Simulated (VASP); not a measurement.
# VF3 (R-3c) in VASP: notebook

One crystal, VF3, is run at these levels: PBEsol+U; tasks: single point.

Program: VASP 6.6.1. These are calculated values, not measurements. Logs are shortened: lines on timing, memory, paths and dates and some standing lists are left out, and cuts for length are marked.

## 1. The crystal as given

It takes space group R-3c (No. 167, trigonal). Conventional cell: a = 5.168 Å, b = 5.168 Å, c = 13.438 Å, α = 90.00°, β = 90.00°, γ = 120.00°. V (site symmetry -3) is surrounded by 6 F at 1.94 Å. F (site symmetry 2) has 2 V at 1.94 Å as nearest neighbours.

## 2. Single point, PBEsol+U, collinear spin, typed start

INCAR reads:

```
SYSTEM = VF3
  ALGO = Normal
  EDIFF = 1E-6
  ENCUT = 520
  GGA = PS
  ISIF = 2
  ISMEAR = 0
  ISPIN = 2
  LASPH = .TRUE.
  LCHARG = .FALSE.
  LDAU = .TRUE.
  LDAUJ = 0 0
  LDAUL = 2 -1
  LDAUPRINT = 1
  LDAUTYPE = 2
  LDAUU = 7 0
  LMAXMIX = 4
  LORBIT = 11
  LREAL = .FALSE.
  LWAVE = .FALSE.
  MAGMOM = 2 2 0 0 0 0 0 0
  NBANDS = 48
  NELM = 150
  PREC = Accurate
  SIGMA = 0.05
```

KPOINTS reads:

```
k-points
0
G
  5 5 5
  0 0 0
```

POSCAR reads:

```
VF3
1.0
    2.5840000100      1.4918731000      4.4793297500
   -2.5840000100      1.4918731000      4.4793297500
    0.0000000000     -2.9837462000      4.4793297500
V F
2 6
Direct
    0.5000000000      0.5000000000      0.5000000000
    0.0000000000      0.0000000000      0.0000000000
    0.1501000000      0.3499000000      0.7500000000
    0.7500000000      0.1501000000      0.3499000000
    0.3499000000      0.7500000000      0.1501000000
    0.8499000000      0.6501000000      0.2500000000
    0.2500000000      0.8499000000      0.6501000000
    0.6501000000      0.2500000000      0.8499000000
```

Potentials or basis: VASP PAW PBE potentials, release 64 (V_sv, F).

On the command line:

```console
$ cat potpaw_PBE.64/V_sv/POTCAR potpaw_PBE.64/F/POTCAR > POTCAR
$ mpirun -np 1 vasp_std > vasp.out
```

OUTCAR:

```text
SYSTEM = VF3
   EDIFF = 1E-6
   ENCUT = 520
   GGA = PS
   ISIF = 2
   ISMEAR = 0
   ISPIN = 2
   LASPH = .TRUE.
   LORBIT = 11
   LREAL = .FALSE.
   NELM = 150
   PREC = Accurate

 ion  position               nearest neighbor table
   1  0.500  0.500  0.500-   3 1.94   6 1.94   5 1.94   8 1.94   7 1.94   4 1.94
   2  0.000  0.000  0.000-   3 1.94   6 1.94   4 1.94   7 1.94   5 1.94   8 1.94
   3  0.150  0.350  0.750-   1 1.94   2 1.94
   4  0.750  0.150  0.350-   2 1.94   1 1.94
   5  0.350  0.750  0.150-   1 1.94   2 1.94
   6  0.850  0.650  0.250-   1 1.94   2 1.94
   7  0.250  0.850  0.650-   2 1.94   1 1.94
   8  0.650  0.250  0.850-   1 1.94   2 1.94

  LATTYP: Found a trigonal (rhomboedric) cell.
 ALAT       =     5.3821126342
 COS(alpha) =     0.5389909482

  Lattice vectors:

 A1 = (   2.5840000100,   1.4918731000,   4.4793297500)
 A2 = (  -2.5840000100,   1.4918731000,   4.4793297500)
 A3 = (   0.0000000000,  -2.9837462000,   4.4793297500)

Analysis of symmetry for initial positions (statically):
=====================================================================
 Subroutine PRICEL returns:
 Original cell was already a primitive cell.

 Routine SETGRP: Setting up the symmetry group for a
 trigonal (rhombohedral) supercell.

 Subroutine GETGRP returns: Found 12 space group operations
 (whereof  6 operations were pure point group operations)
 out of a pool of 12 trial point group operations.

The static configuration has the point symmetry S_6 .
 The point group associated with its full space group is D_3d.

Analysis of symmetry for dynamics (positions and initial velocities):
=====================================================================
 Subroutine PRICEL returns:
 Original cell was already a primitive cell.

 Routine SETGRP: Setting up the symmetry group for a
 trigonal (rhombohedral) supercell.

 Subroutine GETGRP returns: Found 12 space group operations
 (whereof  6 operations were pure point group operations)
 out of a pool of 12 trial point group operations.

The dynamic configuration has the point symmetry S_6 .
 The point group associated with its full space group is D_3d.

Analysis of structural, dynamic, and magnetic symmetry:
=====================================================================
 Subroutine PRICEL returns:
 Original cell was already a primitive cell.

 Routine SETGRP: Setting up the symmetry group for a
 trigonal (rhombohedral) supercell.
[... 224 lines left out ...]
  ext. energy  EPLUGINS =         0.00000000
  ---------------------------------------------------
  free energy    TOTEN  =       -46.89710033 eV

  energy without entropy =      -46.89710033  energy(sigma->0) =      -46.89710033

 E-fermi :   0.1338     XC(G=0):  -9.6363

 val. band max:       -0.1300308962   @ k =   0.0000   0.0000   0.0000
 cond. band min:       3.8245897872   @ k =   0.0000   0.0000   0.0000
 fundamental gap:      3.9546206834
 Fermi energy:         0.1338186048

 spin component 1

 k-point     1 :       0.0000    0.0000    0.0000
  band No.  band energies     occupation
      1     -64.2880      1.00000
      2     -64.2839      1.00000
      3     -38.4977      1.00000
      4     -38.4444      1.00000
      5     -38.1319      1.00000
      6     -38.1319      1.00000
[... 920 lines left out ...]
     45      12.0942      0.00000
     46      13.1364      0.00000
 Fermi energy:         0.1338186048

 spin component 2

 k-point     1 :       0.0000    0.0000    0.0000
  band No.  band energies     occupation
      1     -62.3313      1.00000
      2     -62.3265      1.00000
      3     -36.9916      1.00000
      4     -36.9269      1.00000
      5     -36.0172      1.00000
      6     -36.0172      1.00000
[... 920 lines left out ...]
     45      12.3515      0.00000
     46      13.4223      0.00000
 [bands above 46 left out]

------------------------ aborting loop because EDIFF is reached ----------------------------------------

  FORCE on cell =-STRESS in cart. coord.  units (eV):
  Direction    XX          YY          ZZ          XY          YZ          ZX
  --------------------------------------------------------------------------------------
  -------------------------------------------------------------------------------------
  Total        5.4904782      5.4904782      5.4074207     -0.0000000      0.0000000      0.0000000
  in kB       84.9047675     84.9047673     83.6203657     -0.0000000      0.0000000      0.0000000
  external PRESSURE =      84.4766335 kB  Pullay stress =       0.0000000 kB

 VOLUME and BASIS-vectors are now :
 -----------------------------------------------------------------------------
  energy-cutoff  :      520.00
  volume of cell :      103.61
      direct lattice vectors                 reciprocal lattice vectors
     2.584000010  1.491873100  4.479329750     0.193498451  0.111716383  0.074415895
    -2.584000010  1.491873100  4.479329750    -0.193498451  0.111716383  0.074415895
     0.000000000 -2.983746200  4.479329750     0.000000000 -0.223432766  0.074415895

 POSITION                                       TOTAL-FORCE (eV/Angst)
 -----------------------------------------------------------------------------------
      0.00000      0.00000      6.71899        -0.000000     -0.000000     -0.000000
      0.00000      0.00000      0.00000        -0.000000     -0.000000     -0.000000
     -0.51628     -1.49187      5.59916        -0.376160     -0.000000     -0.000000
      1.55014      0.29882      5.59916         0.188080     -0.325764     -0.000000
     -1.03386      1.19305      5.59916         0.188080      0.325764     -0.000000
      0.51628      1.49187      7.83883         0.376160     -0.000000      0.000000
     -1.55014     -0.29882      7.83883        -0.188080      0.325764     -0.000000
      1.03386     -1.19305      7.83883        -0.188080     -0.325764     -0.000000
 -----------------------------------------------------------------------------------
    total drift:                               -0.000000     -0.000000     -0.000000

  FREE ENERGIE OF THE ION-ELECTRON SYSTEM (eV)
  ---------------------------------------------------
  free  energy   TOTEN  =       -46.8971003281 eV

  energy  without entropy=      -46.8971003281  energy(sigma->0) =      -46.89710033

 total charge

# of ion       s       p       d       tot
------------------------------------------
    1        2.217   6.241   2.732  11.190
    2        2.217   6.241   2.732  11.190
    3        1.734   4.401   0.000   6.135
    4        1.734   4.401   0.000   6.135
    5        1.734   4.401   0.000   6.135
    6        1.734   4.401   0.000   6.135
    7        1.734   4.401   0.000   6.135
    8        1.734   4.401   0.000   6.135
--------------------------------------------------
tot         14.836  38.890   5.463  59.189

 magnetization (x)

# of ion       s       p       d       tot
------------------------------------------
    1        0.012   0.013   1.907   1.932
    2        0.012   0.013   1.907   1.932
    3       -0.001   0.001   0.000   0.000
    4       -0.001   0.001   0.000   0.000
    5       -0.001   0.001   0.000   0.000
    6       -0.001   0.001   0.000   0.000
    7       -0.001   0.001   0.000   0.000
    8       -0.001   0.001   0.000   0.000
--------------------------------------------------
tot          0.019   0.033   3.815   3.867
```

Wall time 1.9 min (1 thread of Intel Xeon 6975P-C (Granite Rapids), shared host); peak memory 0.35 GiB.

Results:

- Free energy: -46.8971 eV
- Pressure: 8.4 GPa
- Largest force: 0.376 eV/Å
- Band gap on the k mesh: 3.95 eV, direct
- Net moment: 4.00 μB per cell
- Site moments: V +1.93; F +0.00 μB
- Valence electrons inside the program's atomic spheres: V 11.19; F 6.13

Forces in eV/Å, atoms in the order of the input:
```
V    0.000  0.000  0.000
V    0.000  0.000  0.000
F   -0.376  0.000  0.000
F    0.188 -0.326  0.000
F    0.188  0.326  0.000
F    0.376  0.000  0.000
F   -0.188  0.326  0.000
F   -0.188 -0.326  0.000
```

Levels at points of the mesh, in eV from the valence-band top:
Spin up:
| k point | band 33 | band 34 | band 35 | band 36 | band 37 | band 38 | band 39 | band 40 |
| --- | --- | --- | --- | --- | --- | --- | --- | --- |
| (0.00, 0.00, 0.00) | -1.59 | -1.59 | 0.00 | 0.00 | 3.95 | 5.03 | 5.03 | 5.20 |
Spin down:
```tsv
k point	band 29	band 30	band 31	band 32	band 33	band 34	band 35	band 36
(0.00, 0.00, 0.00)	-1.90	-1.84	-1.59	-1.59	5.21	6.18	6.18	6.36
```

Eigenvalues of the final occupation matrices:
```
    site  spin  trace               eigenvalues
site 1 d     1   2.34  0.06 0.18 0.18 0.96 0.96
site 1 d     2   0.42  0.04 0.04 0.05 0.15 0.15
site 2 d     1   2.34  0.06 0.18 0.18 0.96 0.96
site 2 d     2   0.42  0.04 0.04 0.05 0.15 0.15
```

Caveat: the PAW data sets were made with another functional, which shifts forces and pressure a little; an odd mesh through Γ misses points on the zone boundary, where band edges often lie.

## 3. Single point, PBEsol+U, collinear spin, twin_end start

INCAR reads:

```
SYSTEM = VF3
ALGO = Normal
EDIFF = 1E-6
ENCUT = 520
GGA = PS
ISIF = 2
ISMEAR = 0
ISPIN = 2
LASPH = .TRUE.
LCHARG = .TRUE.
LDAU = .TRUE.
LDAUJ = 0 0
LDAUL = 2 -1
LDAUPRINT = 1
LDAUTYPE = 2
LDAUU = 7 0
LELF = .TRUE.
LMAXMIX = 4
LORBIT = 11
LREAL = .FALSE.
LVHAR = .TRUE.
LWAVE = .FALSE.
MAGMOM = 1.54 -1.54 0 0 0 0 0 0
NBANDS = 48
NELM = 150
PREC = Accurate
SIGMA = 0.05
```

KPOINTS is that of step 2.

POSCAR is that of step 2.

Potentials or basis: VASP PAW PBE potentials, release 64 (V_sv, F).

On the command line:

```console
$ cat potpaw_PBE.64/V_sv/POTCAR potpaw_PBE.64/F/POTCAR > POTCAR
$ mpirun -np 1 vasp_std > vasp.out
```

OUTCAR:

```text
SYSTEM = VF3
   EDIFF = 1E-6
   ENCUT = 520
   GGA = PS
   ISIF = 2
   ISMEAR = 0
   ISPIN = 2
   LASPH = .TRUE.
   LORBIT = 11
   LREAL = .FALSE.
   NELM = 150
   PREC = Accurate

 ion  position               nearest neighbor table
   1  0.500  0.500  0.500-   3 1.94   6 1.94   5 1.94   8 1.94   7 1.94   4 1.94
   2  0.000  0.000  0.000-   3 1.94   6 1.94   4 1.94   7 1.94   5 1.94   8 1.94
   3  0.150  0.350  0.750-   1 1.94   2 1.94
   4  0.750  0.150  0.350-   2 1.94   1 1.94
   5  0.350  0.750  0.150-   1 1.94   2 1.94
   6  0.850  0.650  0.250-   1 1.94   2 1.94
   7  0.250  0.850  0.650-   2 1.94   1 1.94
   8  0.650  0.250  0.850-   1 1.94   2 1.94

  LATTYP: Found a trigonal (rhomboedric) cell.
 ALAT       =     5.3821126342
 COS(alpha) =     0.5389909482

  Lattice vectors:

 A1 = (   2.5840000100,   1.4918731000,   4.4793297500)
 A2 = (  -2.5840000100,   1.4918731000,   4.4793297500)
 A3 = (   0.0000000000,  -2.9837462000,   4.4793297500)

Analysis of symmetry for initial positions (statically):
=====================================================================
 Subroutine PRICEL returns:
 Original cell was already a primitive cell.

 Routine SETGRP: Setting up the symmetry group for a
 trigonal (rhombohedral) supercell.

 Subroutine GETGRP returns: Found 12 space group operations
 (whereof  6 operations were pure point group operations)
 out of a pool of 12 trial point group operations.

The static configuration has the point symmetry S_6 .
 The point group associated with its full space group is D_3d.

Analysis of symmetry for dynamics (positions and initial velocities):
=====================================================================
 Subroutine PRICEL returns:
 Original cell was already a primitive cell.

 Routine SETGRP: Setting up the symmetry group for a
 trigonal (rhombohedral) supercell.

 Subroutine GETGRP returns: Found 12 space group operations
 (whereof  6 operations were pure point group operations)
 out of a pool of 12 trial point group operations.

The dynamic configuration has the point symmetry S_6 .
 The point group associated with its full space group is D_3d.

Analysis of structural, dynamic, and magnetic symmetry:
=====================================================================
 Subroutine PRICEL returns:
 Original cell was already a primitive cell.

 Routine SETGRP: Setting up the symmetry group for a
 trigonal (rhombohedral) supercell.

 Subroutine GETGRP returns: Found 12 space group operations
 (whereof  6 operations were pure point group operations)
 out of a pool of 12 trial point group operations.

The overall configuration has the point symmetry S_6 .
 The point group associated with its full space group is D_3d.

 Subroutine INISYM returns: Found 12 space group operations
[... 203 lines left out ...]
  o =  0.0370  v = -0.5252 -0.0000  0.0000 -0.5636  0.6376  0.0000  0.0000  0.0000  0.0000  0.0000      0.0000  0.0000  0.0000  0.0000  0.0000  0.0000  0.0000  0.0000  0.0000  0.0000
  o =  0.0467  v = -0.0000  0.0000 -1.0000 -0.0000  0.0000  0.0000  0.0000  0.0000  0.0000  0.0000      0.0000  0.0000  0.0000  0.0000  0.0000  0.0000  0.0000  0.0000  0.0000  0.0000
  o =  0.0579  v =  0.0000  0.0000  0.0000  0.0000  0.0000  0.0000 -0.0000  1.0000  0.0000  0.0000      0.0000  0.0000  0.0000  0.0000  0.0000  0.0000  0.0000  0.0000  0.0000  0.0000
  o =  0.1533  v = -0.4350  0.8261  0.0000 -0.0000 -0.3583  0.0000  0.0000  0.0000  0.0000  0.0000      0.0000  0.0000  0.0000  0.0000  0.0000  0.0000  0.0000  0.0000  0.0000  0.0000
  o =  0.1533  v =  0.3583 -0.0000  0.0000 -0.8261 -0.4350  0.0000  0.0000  0.0000  0.0000  0.0000      0.0000  0.0000  0.0000  0.0000  0.0000  0.0000  0.0000  0.0000  0.0000  0.0000
  o =  0.1753  v =  0.0000  0.0000  0.0000  0.0000  0.0000 -0.5471  0.7312  0.0000  0.0000 -0.4074      0.0000  0.0000  0.0000  0.0000  0.0000  0.0000  0.0000  0.0000  0.0000  0.0000
  o =  0.1753  v =  0.0000  0.0000  0.0000  0.0000  0.0000 -0.4074 -0.0000 -0.0000  0.7312  0.5471      0.0000  0.0000  0.0000  0.0000  0.0000  0.0000  0.0000  0.0000  0.0000  0.0000
  o =  0.9607  v =  0.0000  0.0000  0.0000  0.0000  0.0000 -0.5865 -0.6821  0.0000  0.0000 -0.4367      0.0000  0.0000  0.0000  0.0000  0.0000  0.0000  0.0000  0.0000  0.0000  0.0000
  o =  0.9607  v =  0.0000  0.0000  0.0000  0.0000  0.0000  0.4367  0.0000  0.0000  0.6821 -0.5865      0.0000  0.0000  0.0000  0.0000  0.0000  0.0000  0.0000  0.0000  0.0000  0.0000

 number of electron      67.9999986 magnetization      -0.0000000

 Free energy of the ion-electron system (eV)
  ---------------------------------------------------
  ext. energy  EPLUGINS =         0.00000000
  ---------------------------------------------------
  free energy    TOTEN  =       -46.90599564 eV

  energy without entropy =      -46.90599564  energy(sigma->0) =      -46.90599564

 E-fermi :  -0.2520     XC(G=0):  -9.6368

 val. band max:       -0.4908678529   @ k =  -0.4000  -0.4000   0.2000
 cond. band min:       4.2107823119   @ k =   0.0000   0.0000   0.0000
 fundamental gap:      4.7016501648
 Fermi energy:        -0.2520069908

 spin component 1

 k-point     1 :       0.0000    0.0000    0.0000
  band No.  band energies     occupation
      1     -64.2854      1.00000
      2     -62.3384      1.00000
      3     -38.4673      1.00000
      4     -38.1076      1.00000
      5     -38.1076      1.00000
      6     -36.9641      1.00000
[... 920 lines left out ...]
     45      12.2163      0.00000
     46      13.2701      0.00000
 Fermi energy:        -0.2520069908

 spin component 2

 k-point     1 :       0.0000    0.0000    0.0000
  band No.  band energies     occupation
      1     -64.2854      1.00000
      2     -62.3384      1.00000
      3     -38.4673      1.00000
      4     -38.1076      1.00000
      5     -38.1076      1.00000
      6     -36.9641      1.00000
[... 920 lines left out ...]
     45      12.2163      0.00000
     46      13.2701      0.00000
 [bands above 46 left out]

------------------------ aborting loop because EDIFF is reached ----------------------------------------

  FORCE on cell =-STRESS in cart. coord.  units (eV):
  Direction    XX          YY          ZZ          XY          YZ          ZX
  --------------------------------------------------------------------------------------
  -------------------------------------------------------------------------------------
  Total        5.4273461      5.4273461      5.3824993      0.0000000      0.0000000      0.0000000
  in kB       83.9284925     83.9284923     83.2349814      0.0000000      0.0000000      0.0000000
  external PRESSURE =      83.6973220 kB  Pullay stress =       0.0000000 kB

 VOLUME and BASIS-vectors are now :
 -----------------------------------------------------------------------------
  energy-cutoff  :      520.00
  volume of cell :      103.61
      direct lattice vectors                 reciprocal lattice vectors
     2.584000010  1.491873100  4.479329750     0.193498451  0.111716383  0.074415895
    -2.584000010  1.491873100  4.479329750    -0.193498451  0.111716383  0.074415895
     0.000000000 -2.983746200  4.479329750     0.000000000 -0.223432766  0.074415895

 POSITION                                       TOTAL-FORCE (eV/Angst)
 -----------------------------------------------------------------------------------
      0.00000      0.00000      6.71899        -0.000000     -0.000000     -0.000000
      0.00000      0.00000      0.00000        -0.000000     -0.000000     -0.000000
     -0.51628     -1.49187      5.59916        -0.358416     -0.000000     -0.000000
      1.55014      0.29882      5.59916         0.179208     -0.310398     -0.000000
     -1.03386      1.19305      5.59916         0.179208      0.310398     -0.000000
      0.51628      1.49187      7.83883         0.358416     -0.000000      0.000000
     -1.55014     -0.29882      7.83883        -0.179208      0.310398     -0.000000
      1.03386     -1.19305      7.83883        -0.179208     -0.310398     -0.000000
 -----------------------------------------------------------------------------------
    total drift:                               -0.000000     -0.000000     -0.000000

  FREE ENERGIE OF THE ION-ELECTRON SYSTEM (eV)
  ---------------------------------------------------
  free  energy   TOTEN  =       -46.9059956353 eV

  energy  without entropy=      -46.9059956353  energy(sigma->0) =      -46.90599564

 total charge

# of ion       s       p       d       tot
------------------------------------------
    1        2.217   6.241   2.731  11.190
    2        2.217   6.241   2.731  11.190
    3        1.734   4.401   0.000   6.135
    4        1.734   4.401   0.000   6.135
    5        1.734   4.401   0.000   6.135
    6        1.734   4.401   0.000   6.135
    7        1.734   4.401   0.000   6.135
    8        1.734   4.401   0.000   6.135
--------------------------------------------------
tot         14.836  38.889   5.463  59.187

 magnetization (x)

# of ion       s       p       d       tot
------------------------------------------
    1        0.012   0.013   1.897   1.922
    2       -0.012  -0.013  -1.897  -1.922
    3        0.000   0.000   0.000   0.000
    4        0.000   0.000   0.000   0.000
    5        0.000   0.000   0.000   0.000
    6        0.000   0.000   0.000   0.000
    7        0.000   0.000   0.000   0.000
    8        0.000   0.000   0.000   0.000
--------------------------------------------------
tot          0.000   0.000  -0.000  -0.000
```

Run time: 1.9 min. Hardware: 1 thread of Intel Xeon 6975P-C (Granite Rapids), shared host; peak memory 0.35 GiB.

What came out:

* Free energy: -46.9060 eV
* Pressure: 8.4 GPa
* Largest force: 0.358 eV/Å
* Band gap on the k mesh: 4.70 eV, indirect (least direct gap 4.92 eV)
* Net moment: 0.00 μB per cell
* Site moments: V +1.92, -1.92; F +0.00 μB
* Valence electrons inside the program's atomic spheres: V 11.19; F 6.13

Forces on the atoms (eV/Å):
```
V    0.000  0.000  0.000
V    0.000  0.000  0.000
F   -0.358  0.000  0.000
F    0.179 -0.310  0.000
F    0.179  0.310  0.000
F    0.358  0.000  0.000
F   -0.179  0.310  0.000
F   -0.179 -0.310  0.000
```

Eigenvalues of the final occupation matrices:
```tsv
site	spin	trace	eigenvalues
site 1 d	1	2.33	0.06 0.18 0.18 0.96 0.96
site 1 d	2	0.43	0.04 0.04 0.05 0.15 0.15
site 2 d	1	0.43	0.04 0.04 0.05 0.15 0.15
site 2 d	2	2.33	0.06 0.18 0.18 0.96 0.96
```

Caveat: the PAW data sets were made with another functional, which shifts forces and pressure a little; an odd mesh through Γ misses points on the zone boundary, where band edges often lie.
